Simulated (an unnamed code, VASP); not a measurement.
# ZrSiS in two plane-wave programs

Wanted: the spread between two codes on one cell, functional and k mesh. The structure shown comes from an earlier run, which isn't shown and may have moved the atoms alone.

Main program and level: unnamed code; plane waves, with VASP 6.6.1 beside it; PBEsol.

**1. Starting point**

Symmetry: P4/nmm, No. 129, tetragonal system. The conventional cell has a = 3.517 Å, b = 3.517 Å, c = 8.038 Å, α = 90.00°, β = 90.00°, γ = 90.00°. Nearest to Zr lie 5 S at 2.64 to 2.81 Å and 4 Si at 2.80 Å. Nearest to Si lie 4 Si at 2.49 Å and 4 Zr at 2.80 Å. S has 5 Zr at 2.64 to 2.81 Å nearest. Farther neighbours and most contacts between anions are not listed.

**2. The unnamed code: elastic constants, PBEsol**

The unnamed code runs on its default PAW (the set named soft_2) files.

Elastic constants are differences of stresses under small strains, so they test the stress and the mesh.

File input.yaml:

```yaml
crystal:
  lattice:
    - [3.517348868, 0.0, 0.0]
    - [0.0, 3.517348868, 0.0]
    - [0.0, 0.0, 8.0377161846]
  atoms:
    - { symbol: Zr, position: [0.0, 0.5, 0.2706728338] }
    - { symbol: Zr, position: [0.5, 0.0, 0.7293271662] }
    - { symbol: Si, position: [0.0, 0.0, 0.0] }
    - { symbol: Si, position: [0.5, 0.5, 0.0] }
    - { symbol: S, position: [0.0, 0.5, 0.6204767834] }
    - { symbol: S, position: [0.5, 0.0, 0.3795232166] }
kpoints:
  mp_grid: { grid: [8, 8, 4] }
hamiltonian:
  xc: pbesol
scf:
  occupations: { method: methfessel_paxton, width: 0.25 }
output:
  forces: true
  stress: true
  eigenvalues: true
elastic:
  mode: relaxed_ion
  stencil: two_point
  amplitude: 0.01
```

The run is started by

```
> dft run input.yaml --threads 4 --pin off --max-ram 16384MiB --backend cpu --events-out ev --progress --plain --runs-dir out
```

Numbers of over 12 decimals in the logs are rounded to 6 here.

The log of the run:

```text
Engine: dft, x86_64-unknown-linux-gnu
Pseudopotentials: kind: paw
Pseudopotential: Zr, paw, valence charge 12, recommended cutoff 420 eV (normal), Zr.paw
Pseudopotential: Si, paw, valence charge 4, recommended cutoff 420 eV (normal), Si.paw
Pseudopotential: S, paw, valence charge 6, recommended cutoff 420 eV (normal), S.paw
Functional definition: PBEsol
  exchange = pbesol_x
  correlation = pbesol_c
Crystal: 6 atoms, lattice volume = 99.441 Å³
Basis set: ecut = 420 eV, 1943 PW (Γ), exchange–correlation on 48×48×120 points (8 copies of the dense FFT grid, shifted against one another)
Bands: 28, of which v1, the nominal top of the filled ones, is band 22 counted from 1 (21 counted from 0)
Symmetry: 16 space group operations
Space group: P4/nmm (ITA 129), of the structure as read, at distance tolerance 4.6e-5 Å
k-points: 45 of 256
Non-local potential: Zr, projectors of the file, l = 0: 3, l = 1: 2, l = 2: 2, l = 3: 2
Non-local potential: Si, projectors of the file, l = 0: 2, l = 1: 2, l = 2: 2
Non-local potential: S, projectors of the file, l = 0: 2, l = 1: 2, l = 2: 2
PAW form: soft (Blöchl's): semilocal exchange-correlation on the pseudo side does not see the compensation charge
PAW frozen core: Zr, regenerated for the run's functional, and the local potential with it (the file was generated under x = pbe(κ = 0.804, μ = 0.219515), c = pbe(β = 0.066725))
PAW frozen core: Si, regenerated for the run's functional, and the local potential with it (the file was generated under x = pbe(κ = 0.804, μ = 0.219515), c = pbe(β = 0.066725))
PAW frozen core: S, regenerated for the run's functional, and the local potential with it (the file was generated under x = pbe(κ = 0.804, μ = 0.219515), c = pbe(β = 0.066725))
PAW one-centre angular grid: Zr, 590 points (default); XC on 64 Gauss nodes
PAW one-centre angular grid: Si, 110 points (default); XC on 64 Gauss nodes
PAW one-centre angular grid: S, 110 points (default); XC on 64 Gauss nodes
Initial density: superposition of atomic densities (neutral atoms: chi_scale 0, normalization atom), corrected by the library's trained network
Initial wavefunctions: pseudopotential atomic-orbital guess
Functional: x = pbesol(κ = 0.804, μ = 0.123457), c = pbesol(β = 0.046)
SCF iter   1: F=—  HF=-11278.102569 eV  |F-HF|=—  |Δ(HF+E_count)|=         —  Δρ=5.84e-3  dr2=5.19e-2  ethr=1.77e-3  ⟨swp⟩=5.3  Hψ=5663  notcnv=0
preconditioner: auto → Kerker (q_TF=auto, 2.382 Å⁻¹)  [metal: Δε(μ)=0.072 eV  Ē_g=7.692 eV  σ=0.250 eV  W_gap=0.23  n_scr=26 (ndim 8)  ℏωp=19.7 eV  f_vac=0.000  D(μ)=1.14/eV (n_scr^D=2)]
SCF iter   2: F=—  HF=-11278.095325 eV  |F-HF|=—  |Δ(HF+E_count)|=   7.24e-3  S|Δr|=    0.00e0  Δρ=2.76e-3  dr2=9.35e-3  ethr=1.18e-4  ⟨swp⟩=1.0  Hψ=1622  notcnv=0
SCF iter   3: F=—  HF=-11278.094891 eV  |F-HF|=—  |Δ(HF+E_count)|=   4.34e-4  S|Δr|=    0.00e0  Δρ=7.63e-4  dr2=1.21e-3  ethr=2.12e-5  ⟨swp⟩=2.4  Hψ=1671  notcnv=0
SCF iter   4: F=—  HF=-11278.094783 eV  |F-HF|=—  |Δ(HF+E_count)|=   1.08e-4  S|Δr|=    0.00e0  Δρ=1.43e-4  dr2=8.63e-5  ethr=2.75e-6  ⟨swp⟩=2.5  Hψ=1712  notcnv=0
SCF iter   5: F=—  HF=-11278.094902 eV  |F-HF|=—  |Δ(HF+E_count)|=   1.19e-4  S|Δr|=    0.00e0  Δρ=3.74e-5  dr2=4.70e-6  ethr=1.96e-7  ⟨swp⟩=2.1  Hψ=1553  notcnv=0
SCF iter   6: F=—  HF=-11278.094902 eV  |F-HF|=—  |Δ(HF+E_count)|=   5.74e-7  S|Δr|=    0.00e0  Δρ=8.43e-6  dr2=1.51e-7  ethr=1.07e-8  ⟨swp⟩=2.0  Hψ=1692  notcnv=0
SCF iter   7: F=—  HF=-11278.094901 eV  |F-HF|=—  |Δ(HF+E_count)|=   9.10e-7  S|Δr|=    0.00e0  Δρ=1.94e-6  dr2=4.87e-9  ethr=3.44e-10  ⟨swp⟩=2.0  Hψ=2010  notcnv=0
SCF iter   8: F=—  HF=-11278.094901 eV  |F-HF|=—  |Δ(HF+E_count)|=  4.95e-10  S|Δr|=    0.00e0  Δρ=4.02e-7  dr2=1.41e-10  ethr=1.11e-11  ⟨swp⟩=2.0  Hψ=1922  notcnv=0
SCF iter   9: F=—  HF=-11278.094901 eV  |F-HF|=—  |Δ(HF+E_count)|=    0.00e0  S|Δr|=    0.00e0  Δρ=5.89e-8  dr2=3.29e-12  ethr=3.19e-13 (applied; sched 1.00e-12)  ⟨swp⟩=2.0  Hψ=1784  notcnv=0
SCF iter  10: F=—  HF=-11278.094901 eV  |F-HF|=—  |Δ(HF+E_count)|=    0.00e0  S|Δr|=    0.00e0  Δρ=1.12e-8  dr2=1.16e-13  ethr=7.49e-15 (applied; sched 1.00e-12)  ⟨swp⟩=2.0  Hψ=1732  notcnv=0  defer=24
[...]
SCF 1 converged in 11 iterations: F = -11278.094901 eV  dr2 = 4.64e-15
  greatest PAW one-centre occupation: 0.996 electrons in one spin orbital (limit 2), on the Zr atom at site 1 (counted from 0), in its partial waves of l = 0
relax step   1: F+E_penalty+E_count = -11278.09490088 eV  Δ(F+E_penalty+E_count) = +0.000e0 eV  max|allowed force component| = 1.559e-3 eV/Å  Δτ_max = 0.0000 Å  (11 SCF iters, accepted)
Initial density: handed on by an earlier stage of this run
[...]
SCF 45 converged in 7 iterations: F = -11278.090740 eV  dr2 = 6.48e-14
relax step   2: F+E_penalty+E_count = -11278.09073967 eV  Δ(F+E_penalty+E_count) = -4.209e-7 eV  max|allowed force component| = 5.186e-7 eV/Å  Δτ_max = 0.0002 Å  (7 SCF iters, accepted)
[...]
SCF iter   1: F=—  HF=-11278.090609 eV  |F-HF|=—  |Δ(HF+E_count)|=         —  Δρ=1.17e-6  dr2=1.34e-9  ethr=2.76e-12  ⟨swp⟩=2.6  Hψ=8691  notcnv=0
[...]
Stability not checked: this state was not tested for a lower state beside it, because cold or Methfessel-Paxton smearing, or corrected tetrahedra, fill the levels in a way that the test cannot read (fill_not_monotonic; see scf.lower_state_search)
Free energy (F): -11278.094901 eV
Harris-Foulkes:  -11278.094901 eV  (|F-HF|=1.82e-12)
Internal energy: -11278.097355 eV  (E = F + TS)
E sigma→0 (E₀):  -11278.095515 eV
Entropy (-TS):   0.002454 eV (0.409 meV/atom)
Fermi energy:    13.050409 eV
Step filling:    the computed levels leave a gap of 0.0698 eV = 0.3 smearing widths at the electron count; against every level under it full and every level over it empty, smearing changes F+E_penalty+E_count by +2.218 meV and its σ→0 estimate by +1.605 meV
--- Per-component energies (eV) ---
  E_band       = -117.432340
  E_kinetic    = 971.157888
  E_local      = -1587.207927  (includes V_loc(G=0)·N_el)
  E_nonlocal   = 269.496002
  E_hartree    = 532.610501
  E_xc         = -629.877060
  E_vxc        = -658.883547  (∫ρ·V_xc dr)
  E_paw        = -7965.886192  (= ΣΔE_a)
  E_vpaw       = -177.215821  (= ΣTr[D̂ρ^β])
  E_aug_tail   = 0.000062  (compensation charges beyond the density's cutoff)
  E_ewald      = -2868.909090
  E_core_change = 0.518461  (= ΣΔE_core)
  E_smearing   = 0.002454  (= −TS)
  E_closure    = 0.000000  (closes the sum)
  Σ components = -11278.094901   (vs F -11278.094901, Δ=0.00e0)
--- Forces (eV/Å), atoms counted from 1 ---
  atom   1  Zr     0.00000000     0.00000000     0.00002150
  atom   2  Zr     0.00000000     0.00000000    -0.00002150
  atom   3  Si     0.00000000     0.00000000    -0.00000000
  atom   4  Si     0.00000000     0.00000000     0.00000000
  atom   5  S      0.00000000     0.00000000     0.00001784
  atom   6  S      0.00000000     0.00000000    -0.00001784
  max |Σ_I F_I| component: 3.39e-21 eV/Å
--- Stress (GPa, compression-positive) ---
       -0.010537       0.000000       0.000000
        0.000000      -0.010537       0.000000
        0.000000       0.000000      -0.003561
  P = ⅓ Tr σ = -0.0082 GPa (-0.082 kbar)
--- Band table (eV; the first three rows and the last of 45) ---
  k-point 0: bands = [... 18 lower, 10.6615, 10.8674, 10.8674, 11.7560, 13.1472, 13.8168, 14.2808, 14.2808, ... 2 higher]
  k-point 1: bands = [... 18 lower, 10.5301, 10.9112, 10.9112, 11.1099, 13.4348, 14.0372, 14.3147, 14.3867, ... 2 higher]
  k-point 2: bands = [... 18 lower, 10.2884, 10.3736, 10.9441, 10.9441, 14.1718, 14.2867, 14.3562, 14.4584, ... 2 higher]
  k-point 44: bands = [... 18 lower, 9.2348, 9.2348, 10.7798, 10.7798, 14.1530, 14.1530, 16.0371, 16.0371, ... 2 higher]
--- Elastic constants: 4 strain directions × 2 members + reference (group order 16) ---
  dense FFT box of the reference and of every strained cell: 24×24×60
  strains applied: 11, 33, 23, 12; error gains: componentwise 1.00 (the most a stress slope's error grows in a printed constant), spectral 1.41 (1 for all six strains in a standard setting)
  reference relaxed by the batch: 3 steps; max|allowed force component| 1.56e-3 eV/Å at the deck's positions, 2.16e-5 at the last accepted step, 2.15e-5 by the solve of record
  largest displacement 1.6e-4 Å; the constants are those of the deck's cell at these positions:
  atoms:
    - { symbol: Zr, position: [0, 0.5, 0.270688] }
    - { symbol: Zr, position: [0.5, 0, 0.729312] }
    - { symbol: Si, position: [0, 0, 0.0] }
    - { symbol: Si, position: [0.5, 0.5, 0.0] }
    - { symbol: S, position: [0.0, 0.5, 0.620457] }
    - { symbol: S, position: [0.5, 0, 0.379543] }
  C = ∂σ_k/∂η_j (tension-positive GPa; Voigt order 11 22 33 23 13 12):
       270.641     82.276     82.834      0.000      0.000     -0.000
        82.276    270.641     82.834      0.000      0.000     -0.000
        82.780     82.780    230.976      0.000      0.000     -0.000
         0.000      0.000      0.000     90.708      0.000      0.000
         0.000      0.000      0.000      0.000     90.708      0.000
        -0.000     -0.000      0.000      0.000      0.000    134.168
  reference stress σ⁰ (GPa):      0.011      0.011      0.004     -0.000     -0.000     -0.000
  C* (energy form; C + prestress term) asymmetry max|C*_kj − C*_jk| = 6.060e-2 GPa — a small one proves nothing (zero by symmetry where the batch's group is 432, −43m or m−3m); a large one is finite-difference/SCF noise where every solve meets its electron count
  moduli (Voigt/Reuss/Hill, GPa): K = 140.89/140.19/140.54   G = 98.07/95.08/96.58   E = 235.73   ν = 0.220
  mechanically stable: yes (min eigenvalue of sym C = 90.71 GPa)
  strain η (Voigt 11):  stress-route row diagonal C_11 = 270.64 GPa, energy-path curvature d²(F+E_count+ΔE)/dδ²/Ω₀ = 270.53 GPa
         δ    σ_11 (GPa)             F (eV)   n_scf  n_hpsi   n_pw
    -1.000e-2      -2.7766      -11278.0864051      10   38338   1952   relax 4 steps, max|allowed force component| 1.05e-5 eV/Å
     1.000e-2       2.6362      -11278.0866091      10   38328   2000   relax 3 steps, max|allowed force component| 2.96e-5 eV/Å
  strain η (Voigt 33):  stress-route row diagonal C_33 = 230.98 GPa, energy-path curvature d²(F+E_count+ΔE)/dδ²/Ω₀ = 231.14 GPa
         δ    σ_33 (GPa)             F (eV)   n_scf  n_hpsi   n_pw
    -1.000e-2      -2.4638      -11278.0874155      10   23061   1952   relax 5 steps, max|allowed force component| 2.13e-7 eV/Å
     1.000e-2       2.1557      -11278.0880273      10   23153   2000   relax 5 steps, max|allowed force component| 1.26e-6 eV/Å
  strain η (Voigt 23):  stress-route row diagonal C_44 = 90.71 GPa, energy-path curvature d²(F+E_count+ΔE)/dδ²/Ω₀ = 90.70 GPa
         δ    σ_23 (GPa)             F (eV)   n_scf  n_hpsi   n_pw
    -1.000e-2      -0.9071      -11278.0920877      10   46361   1972   relax 7 steps, max|allowed force component| 3.55e-6 eV/Å
     1.000e-2       0.9071      -11278.0920877      10   46366   1972   relax 5 steps, max|allowed force component| 8.94e-6 eV/Å
  strain η (Voigt 12):  stress-route row diagonal C_66 = 134.17 GPa, energy-path curvature d²(F+E_count+ΔE)/dδ²/Ω₀ = 134.17 GPa
         δ    σ_12 (GPa)             F (eV)   n_scf  n_hpsi   n_pw
    -1.000e-2      -1.3417      -11278.0907397      10   32142   1984   relax 3 steps, max|allowed force component| 1.43e-7 eV/Å
     1.000e-2       1.3417      -11278.0907397      10   32223   1984   relax 2 steps, max|allowed force component| 5.19e-7 eV/Å
[key lines of the parts left out:]
SCF converged after 10 iterations
```

Wall time 99 s (4 threads of Intel Xeon Platinum 8488C (Sapphire Rapids), shared host); peak memory 0.65 GiB.

(Continued in part 2 of 2.)

[Lines on the potential files, build, host, timing and source positions are cut from VASP's logs without a mark.]

[Logs are printed without paths, hosts, clocks, repeated set-up lines and the standing remarks that a program may print on its own settings, such as how far it seeks lower states.]

[Hosts, paths, dates, database ids (printed as entryN), source tags and the programs' standing remarks are cut or masked in the printed files.]

[VASP runs that did not converge can be left out without a line of their own.]
